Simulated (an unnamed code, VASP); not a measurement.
**InP in two plane-wave programs**

Aim: how closely do two programs agree when they are given the same cell, functional and k mesh? The cell is taken from a series of runs on this material, whose earlier steps may have relaxed, scaled, displaced or heated it; both programs get it as it stands.

Method: plane waves, with VASP 6.6.1 beside it; PBE, in the unnamed code.

## Step 1: Starting point

Symmetry: Imm2, No. 44, orthorhombic system. Conventional cell: a = 4.046 Å, b = 4.218 Å, c = 6.081 Å, α = 90.00°, β = 90.00°, γ = 90.00°. Nearest to P lie 4 In at 2.56 to 2.58 Å. Nearest to In lie 4 P at 2.56 to 2.58 Å. Farther neighbours are not listed.

## Step 2: VASP: zone-centre phonons, PBE

Second derivatives magnify differences that forces hide, and they need a tight electronic threshold.

Lines of VASP's logs that name or quote its potential files are left out.

The input, INCAR:

```
SYSTEM = InP
PREC = Accurate
ENCUT = 500
EDIFF = 1E-08
NELM = 120
ISMEAR = 0
SIGMA = 0.01
LREAL = .FALSE.
ALGO = Normal
GGA = PE
NBANDS = 15
LORBIT = 11
LWAVE = .FALSE.
LCHARG = .FALSE.
ISIF = 2
IBRION = 8
LASPH = .TRUE.
GGA_COMPAT = .FALSE.
EFERMI = MIDGAP
KPAR = 2
```

The input, POSCAR:

```
InP
1.0
   -0.0608800914      2.9215455405      3.0402565871
    2.9215455405     -0.0608800914      3.0402565871
    2.8606654491      2.8606654491      0.0000000000
P In
1 1
Direct
    0.7466411587      0.7466411587      0.7533588413
    0.0033588413      0.0033588413      0.9966411587
```

The input, KPOINTS:

```
Automatic mesh
0
Gamma
20 20 20
0 0 0
```

Potentials, in the order of the species: P and In_d (PBE family, release 64).

On the command line:

```sh
$ mpirun -np 2 vasp_std
```

Numbers of over 12 decimals in the logs are rounded to 6 here.

Output:

```text
[banner, memory and clock lines left out]
running    2 mpi-ranks, on    1 nodes
 distrk:  each k-point on    1 cores,    2 groups
 distr:  one band on    1 cores,    1 groups

 POSCAR found type information on POSCAR P In
 POSCAR found :  2 types and       2 ions
 LDA part: xc-table for (Slater+PW92), standard interpolation
 POSCAR, INCAR and KPOINTS ok, starting setup
 FFT: planning ... GRIDC
 FFT: planning ... GRID_SOFT
 FFT: planning ... GRID
 WAVECAR not read
 entering main loop
       N       E                     dE             d eps       ncg     rms          rms(c)
DAV:   1     0.111461428229E+03    0.11146E+03   -0.82699E+03 35185   0.129E+03
DAV:   2    -0.103285288691E+01   -0.11249E+03   -0.10814E+03 37626   0.304E+02
DAV:   3    -0.858511014290E+01   -0.75523E+01   -0.75074E+01 45753   0.794E+01
DAV:   4    -0.878672039131E+01   -0.20161E+00   -0.20153E+00 43949   0.142E+01
DAV:   5    -0.879622063431E+01   -0.95002E-02   -0.95000E-02 53742   0.264E+00    0.541E+00
DAV:   6    -0.840958619604E+01    0.38663E+00   -0.65345E-01 55635   0.133E+01    0.328E+00
DAV:   7    -0.838385489601E+01    0.25731E-01   -0.16497E-01 49476   0.323E+00    0.123E+00
DAV:   8    -0.838426413172E+01   -0.40924E-03   -0.14827E-02 44788   0.152E+00    0.319E-01
DAV:   9    -0.838493649214E+01   -0.67236E-03   -0.15663E-03 45996   0.471E-01    0.165E-01
DAV:  10    -0.838504928540E+01   -0.11279E-03   -0.21693E-04 55856   0.157E-01    0.114E-01
DAV:  11    -0.838511848622E+01   -0.69201E-04   -0.71564E-05 42281   0.676E-02    0.186E-02
DAV:  12    -0.838512221231E+01   -0.37261E-05   -0.13870E-05 47930   0.558E-02    0.143E-02
DAV:  13    -0.838512260301E+01   -0.39070E-06   -0.11575E-06 41693   0.728E-03    0.118E-02
DAV:  14    -0.838512283594E+01   -0.23293E-06   -0.29718E-07 42680   0.434E-03    0.461E-03
DAV:  15    -0.838512287929E+01   -0.43347E-07   -0.40259E-08 45326   0.218E-03    0.156E-03
DAV:  16    -0.838512289269E+01   -0.13403E-07   -0.14818E-09 30503   0.354E-04    0.450E-04
DAV:  17    -0.838512289408E+01   -0.13883E-08   -0.82057E-10 24238   0.245E-04
   1 F= -.83851229E+01 E0= -.83851229E+01  d E =-.663815-103
 Linear response reoptimize wavefunctions to high precision
DAV:   1    -0.838512289765E+01   -0.35666E-08   -0.16168E-10 28501   0.182E-04
DAV:   2    -0.838512289765E+01   -0.40927E-11   -0.38933E-11 22166   0.593E-05
 Linear response DOF=           4
 Linear response progress:
  Degree of freedom:   1/  4
       N       E                     dE             d eps       ncg     rms          rms(c)
RMM:   1    -0.502395418871E-01   -0.50240E-01    0.36060E-02251492   0.173E+00
RMM:   2    -0.482165937163E-01    0.20229E-02   -0.55372E-04194396   0.614E-01    0.141E-01
RMM:   3    -0.488023431531E-01   -0.58575E-03   -0.13415E-03224556   0.257E-01    0.568E-02
RMM:   4    -0.491211086017E-01   -0.31877E-03   -0.17425E-04226234   0.980E-02    0.182E-02
RMM:   5    -0.491708372462E-01   -0.49729E-04   -0.14794E-05234325   0.308E-02    0.110E-02
RMM:   6    -0.491687870960E-01    0.20502E-05   -0.35651E-06222977   0.119E-02    0.382E-03
RMM:   7    -0.491697252532E-01   -0.93816E-06   -0.36366E-07225686   0.454E-03    0.163E-03
RMM:   8    -0.491725978406E-01   -0.28726E-05   -0.12767E-07222362   0.171E-03    0.337E-04
RMM:   9    -0.491723828409E-01    0.21500E-06    0.21451E-07252269   0.599E-04    0.252E-04
RMM:  10    -0.491724015290E-01   -0.18688E-07   -0.38884E-08222091   0.241E-04    0.932E-05
RMM:  11    -0.491725616407E-01   -0.16011E-06    0.44088E-08245048   0.114E-04    0.541E-05
RMM:  12    -0.491725664713E-01   -0.48306E-08    0.11765E-08259104   0.451E-05    0.491E-05
 first order change of Fermi-energy   0.99249E-04
 force on displaced ion       1 direction 1 :  -7.411  -0.136  -0.000
 Linear response progress:
  Degree of freedom:   2/  4
       N       E                     dE             d eps       ncg     rms          rms(c)
RMM:   1    -0.505016810928E-01   -0.50502E-01    0.38333E-02 72469   0.179E+00
RMM:   2    -0.484463957822E-01    0.20553E-02   -0.54753E-04 57036   0.615E-01    0.148E-01
RMM:   3    -0.490691677984E-01   -0.62277E-03   -0.13868E-03 64777   0.258E-01    0.600E-02
RMM:   4    -0.494118010042E-01   -0.34263E-03   -0.18839E-04 65743   0.103E-01    0.186E-02
RMM:   5    -0.494505418010E-01   -0.38741E-04   -0.13595E-05 67890   0.302E-02    0.118E-02
RMM:   6    -0.494476884042E-01    0.28534E-05   -0.42475E-06 65012   0.127E-02    0.392E-03
RMM:   7    -0.494499734195E-01   -0.22850E-05   -0.40481E-07 65338   0.480E-03    0.193E-03
RMM:   8    -0.494530751502E-01   -0.31017E-05   -0.13052E-07 62915   0.178E-03    0.462E-04
RMM:   9    -0.494527970788E-01    0.27807E-06    0.44463E-08 71639   0.666E-04    0.300E-04
RMM:  10    -0.494529866280E-01   -0.18955E-06   -0.24525E-08 65437   0.273E-04    0.806E-05
RMM:  11    -0.494530503508E-01   -0.63723E-07    0.75100E-08 73608   0.113E-04    0.616E-05
RMM:  12    -0.494530440071E-01    0.63437E-08   -0.22838E-08 71100   0.441E-05    0.454E-05
 first order change of Fermi-energy  -0.73688E+00
 force on displaced ion       1 direction 3 :  -0.000  -0.000  -7.702
 Linear response progress:
  Degree of freedom:   3/  4
       N       E                     dE             d eps       ncg     rms          rms(c)
RMM:   1    -0.232315645380E+00   -0.23232E+00   -0.82515E-02161402   0.501E+00
RMM:   2    -0.234953742902E+00   -0.26381E-02   -0.13769E-02204756   0.106E+00    0.905E-02
RMM:   3    -0.234844866113E+00    0.10888E-03   -0.16419E-03226716   0.329E-01    0.455E-02
RMM:   4    -0.234573165284E+00    0.27170E-03   -0.15984E-04231038   0.114E-01    0.267E-02
RMM:   5    -0.234468805811E+00    0.10436E-03   -0.25843E-05232502   0.424E-02    0.861E-03
RMM:   6    -0.234446879533E+00    0.21926E-04   -0.34211E-06235054   0.152E-02    0.225E-03
RMM:   7    -0.234457975957E+00   -0.11096E-04   -0.12451E-07245028   0.440E-03    0.105E-03
RMM:   8    -0.234459144240E+00   -0.11683E-05    0.22601E-07235825   0.179E-03    0.366E-04
RMM:   9    -0.234458907078E+00    0.23716E-06   -0.67146E-08248407   0.779E-04    0.944E-05
RMM:  10    -0.234458658666E+00    0.24841E-06    0.19051E-07253019   0.345E-04    0.350E-05
RMM:  11    -0.234458800934E+00   -0.14227E-06    0.95876E-08252170   0.171E-04    0.222E-05
RMM:  12    -0.234458811938E+00   -0.11003E-07    0.11417E-07262752   0.936E-05    0.156E-05
RMM:  13    -0.234458895011E+00   -0.83073E-07    0.63188E-08230999   0.604E-05    0.161E-05
RMM:  14    -0.234458901710E+00   -0.66988E-08    0.32317E-08259582   0.340E-05    0.378E-06
 first order change of Fermi-energy  -0.13625E-04
 force on displaced ion       2 direction 1 :  -7.404  -0.137   0.001
 Linear response progress:
  Degree of freedom:   4/  4
       N       E                     dE             d eps       ncg     rms          rms(c)
RMM:   1    -0.232744450264E+00   -0.23274E+00   -0.89953E-02 46982   0.495E+00
RMM:   2    -0.235265423173E+00   -0.25210E-02   -0.13751E-02 59644   0.106E+00    0.935E-02
RMM:   3    -0.235157689332E+00    0.10773E-03   -0.15896E-03 65692   0.326E-01    0.489E-02
RMM:   4    -0.234895830352E+00    0.26186E-03   -0.15909E-04 66921   0.114E-01    0.275E-02
RMM:   5    -0.234802354858E+00    0.93475E-04   -0.27088E-05 67244   0.428E-02    0.851E-03
RMM:   6    -0.234789082718E+00    0.13272E-04   -0.33723E-06 68598   0.148E-02    0.246E-03
RMM:   7    -0.234800195454E+00   -0.11113E-04   -0.52224E-07 69053   0.450E-03    0.120E-03
RMM:   8    -0.234801357623E+00   -0.11622E-05   -0.14236E-07 68262   0.194E-03    0.313E-04
RMM:   9    -0.234801209159E+00    0.14846E-06   -0.48275E-08 73441   0.832E-04    0.106E-04
RMM:  10    -0.234801130540E+00    0.78619E-07    0.40091E-07 70886   0.376E-04    0.633E-05
RMM:  11    -0.234801302272E+00   -0.17173E-06    0.23879E-07 71740   0.187E-04    0.266E-05
RMM:  12    -0.234801306367E+00   -0.40956E-08    0.13746E-07 75954   0.101E-04    0.176E-05
RMM:  13    -0.234801324348E+00   -0.17980E-07    0.71015E-08 63627   0.608E-05    0.694E-06
RMM:  14    -0.234801340972E+00   -0.16625E-07    0.43756E-08 75467   0.345E-05    0.269E-06
RMM:  15    -0.234801339402E+00    0.15698E-08    0.29842E-08 59106   0.213E-05    0.236E-06
 first order change of Fermi-energy   0.73777E+00
 force on displaced ion       2 direction 3 :  -0.000  -0.000  -7.716
 Linear response finished
```

Hardware: 2 MPI ranks of Intel Xeon Platinum 8259CL at 2.50GHz (Skylake/Cascade Lake), shared host.

Parts of OUTCAR (step 2):

```text
ion  position               nearest neighbor table
   1  0.747  0.747  0.753-   2 2.56   2 2.56   2 2.58   2 2.58
   2  0.003  0.003  0.997-   1 2.56   1 2.56   1 2.58   1 2.58

  LATTYP: Found a body centered orthorhombic cell.
 ALAT       =     4.0455918755
 B/A-ratio  =     1.0425635870
 C/A-ratio  =     1.5029971785

 Subroutine GETGRP returns: Found  4 space group operations
 (whereof  4 operations were pure point group operations)

The static configuration has the point symmetry C_2v.

 Found   1166 irreducible k-points:

   k-points           NKPTS =   1166   k-points in BZ     NKDIM =   1166   number of bands    NBANDS=     15

   dimension x,y,z NGX =    32 NGY =   32 NGZ =   30
   dimension x,y,z NGXF=    64 NGYF=   64 NGZF=   60

   ENCUT  =  500.0 eV  36.75 Ry    6.06 a.u.   7.69  7.69  7.38*2*pi/ulx,y,z

   NELECT =      18.0000    total number of electrons

 k-points in reciprocal lattice and weights: Automatic mesh
   0.00000000  0.00000000  0.00000000       0.000
   0.05000000  0.00000000  0.00000000       0.001
   0.10000000 -0.00000000  0.00000000       0.001
   0.15000000  0.00000000  0.00000000       0.001
   0.20000000 -0.00000000  0.00000000       0.001
   0.25000000  0.00000000  0.00000000       0.001
   0.30000000  0.00000000  0.00000000       0.001
   0.35000000  0.00000000  0.00000000       0.001
   0.40000000  0.00000000  0.00000000       0.001
[...]
0.25000000  0.25000000  0.50000000       0.000
  -0.25000000  0.25000000  0.50000000       0.000

 average (electrostatic) potential at core
       1 -83.0328       2 -95.9397

  Total        0.5647144      0.5647144     -0.0166213      0.5843282      0.0000000      0.0000000
  in kB       17.4406442     17.4406442     -0.5133316     18.0463978      0.0000000      0.0000000
  external PRESSURE =      11.4559856 kB  Pullay stress =       0.0000000 kB

  energy-cutoff  :      500.00
  volume of cell :       51.88
      direct lattice vectors                 reciprocal lattice vectors
    -0.060880091  2.921545540  3.040256587    -0.167648774  0.167648774  0.164459803
     2.921545540 -0.060880091  3.040256587     0.167648774 -0.167648774  0.164459803
     2.860665449  2.860665449  0.000000000     0.174784507  0.174784507 -0.164459803

 POSITION                                       TOTAL-FORCE (eV/Angst)
 -----------------------------------------------------------------------------------
      4.29100      4.29100      4.53996        -0.000000     -0.000000      0.001216
      2.86067      2.86067      0.02042         0.000000      0.000000     -0.001216
 -----------------------------------------------------------------------------------
    total drift:                                0.000006      0.000006     -0.000004

 Eigenvectors and eigenvalues of the dynamical matrix
 ----------------------------------------------------

   1 f  =    8.786157 THz    55.205051 2PiTHz  293.074645 cm-1    36.336609 meV
             X         Y         Z           dx          dy          dz
      4.290998  4.290998  4.539961    -0.000000   -0.000000   -0.887270
      2.860665  2.860665  0.020423     0.000000    0.000000    0.461251

   2 f  =    8.694884 THz    54.631570 2PiTHz  290.030127 cm-1    35.959137 meV
             X         Y         Z           dx          dy          dz
      4.290998  4.290998  4.539961     0.627573    0.627573   -0.000000
      2.860665  2.860665  0.020423    -0.325810   -0.325810    0.000000

   3 f  =    8.536247 THz    53.634822 2PiTHz  284.738552 cm-1    35.303065 meV
             X         Y         Z           dx          dy          dz
      4.290998  4.290998  4.539961    -0.627584    0.627584    0.000000
      2.860665  2.860665  0.020423     0.325788   -0.325788    0.000000

   4 f/i=    0.001557 THz     0.009782 2PiTHz    0.051932 cm-1     0.006439 meV
             X         Y         Z           dx          dy          dz
      4.290998  4.290998  4.539961    -0.325810   -0.325810   -0.000000
      2.860665  2.860665  0.020423    -0.627573   -0.627573    0.000000

   5 f/i=    0.001823 THz     0.011455 2PiTHz    0.060812 cm-1     0.007540 meV
             X         Y         Z           dx          dy          dz
      4.290998  4.290998  4.539961    -0.325788    0.325788    0.000000
      2.860665  2.860665  0.020423    -0.627584    0.627584    0.000000

   6 f/i=    0.003241 THz     0.020366 2PiTHz    0.108119 cm-1     0.013405 meV
             X         Y         Z           dx          dy          dz
      4.290998  4.290998  4.539961    -0.000000   -0.000000   -0.461251
      2.860665  2.860665  0.020423     0.000000    0.000000   -0.887270

 ELASTIC MODULI CONTR FROM IONIC RELAXATION (kBar)
 Direction    XX          YY          ZZ          XY          YZ          ZX
 --------------------------------------------------------------------------------
 XX          -1.8169     -1.8169     -3.0993    -19.6843     -0.0000     -0.0000
 YY          -1.8169     -1.8169     -3.0993    -19.6843     -0.0000     -0.0000
 ZZ          -3.0993     -3.0993     -5.2867    -33.5769     -0.0000     -0.0000
 XY         -19.6843    -19.6843    -33.5769   -213.2542     -0.0000     -0.0000
 YZ          -0.0000     -0.0000     -0.0000     -0.0000   -215.5638    -32.1431
 ZX          -0.0000     -0.0000     -0.0000     -0.0000    -32.1431   -206.0026
 --------------------------------------------------------------------------------
```

[end of part 1 of 2]

[Lines on the potential files, build, host, timing and source positions are cut from VASP's logs without a mark.]

[Logs are printed without paths, hosts, clocks, repeated set-up lines and the standing remarks that a program may print on its own settings, such as how far it seeks lower states.]

[Hosts, paths, dates, database ids (printed as entryN), source tags and the programs' standing remarks are cut or masked in the printed files.]

[VASP runs that did not converge can be left out without a line of their own.]
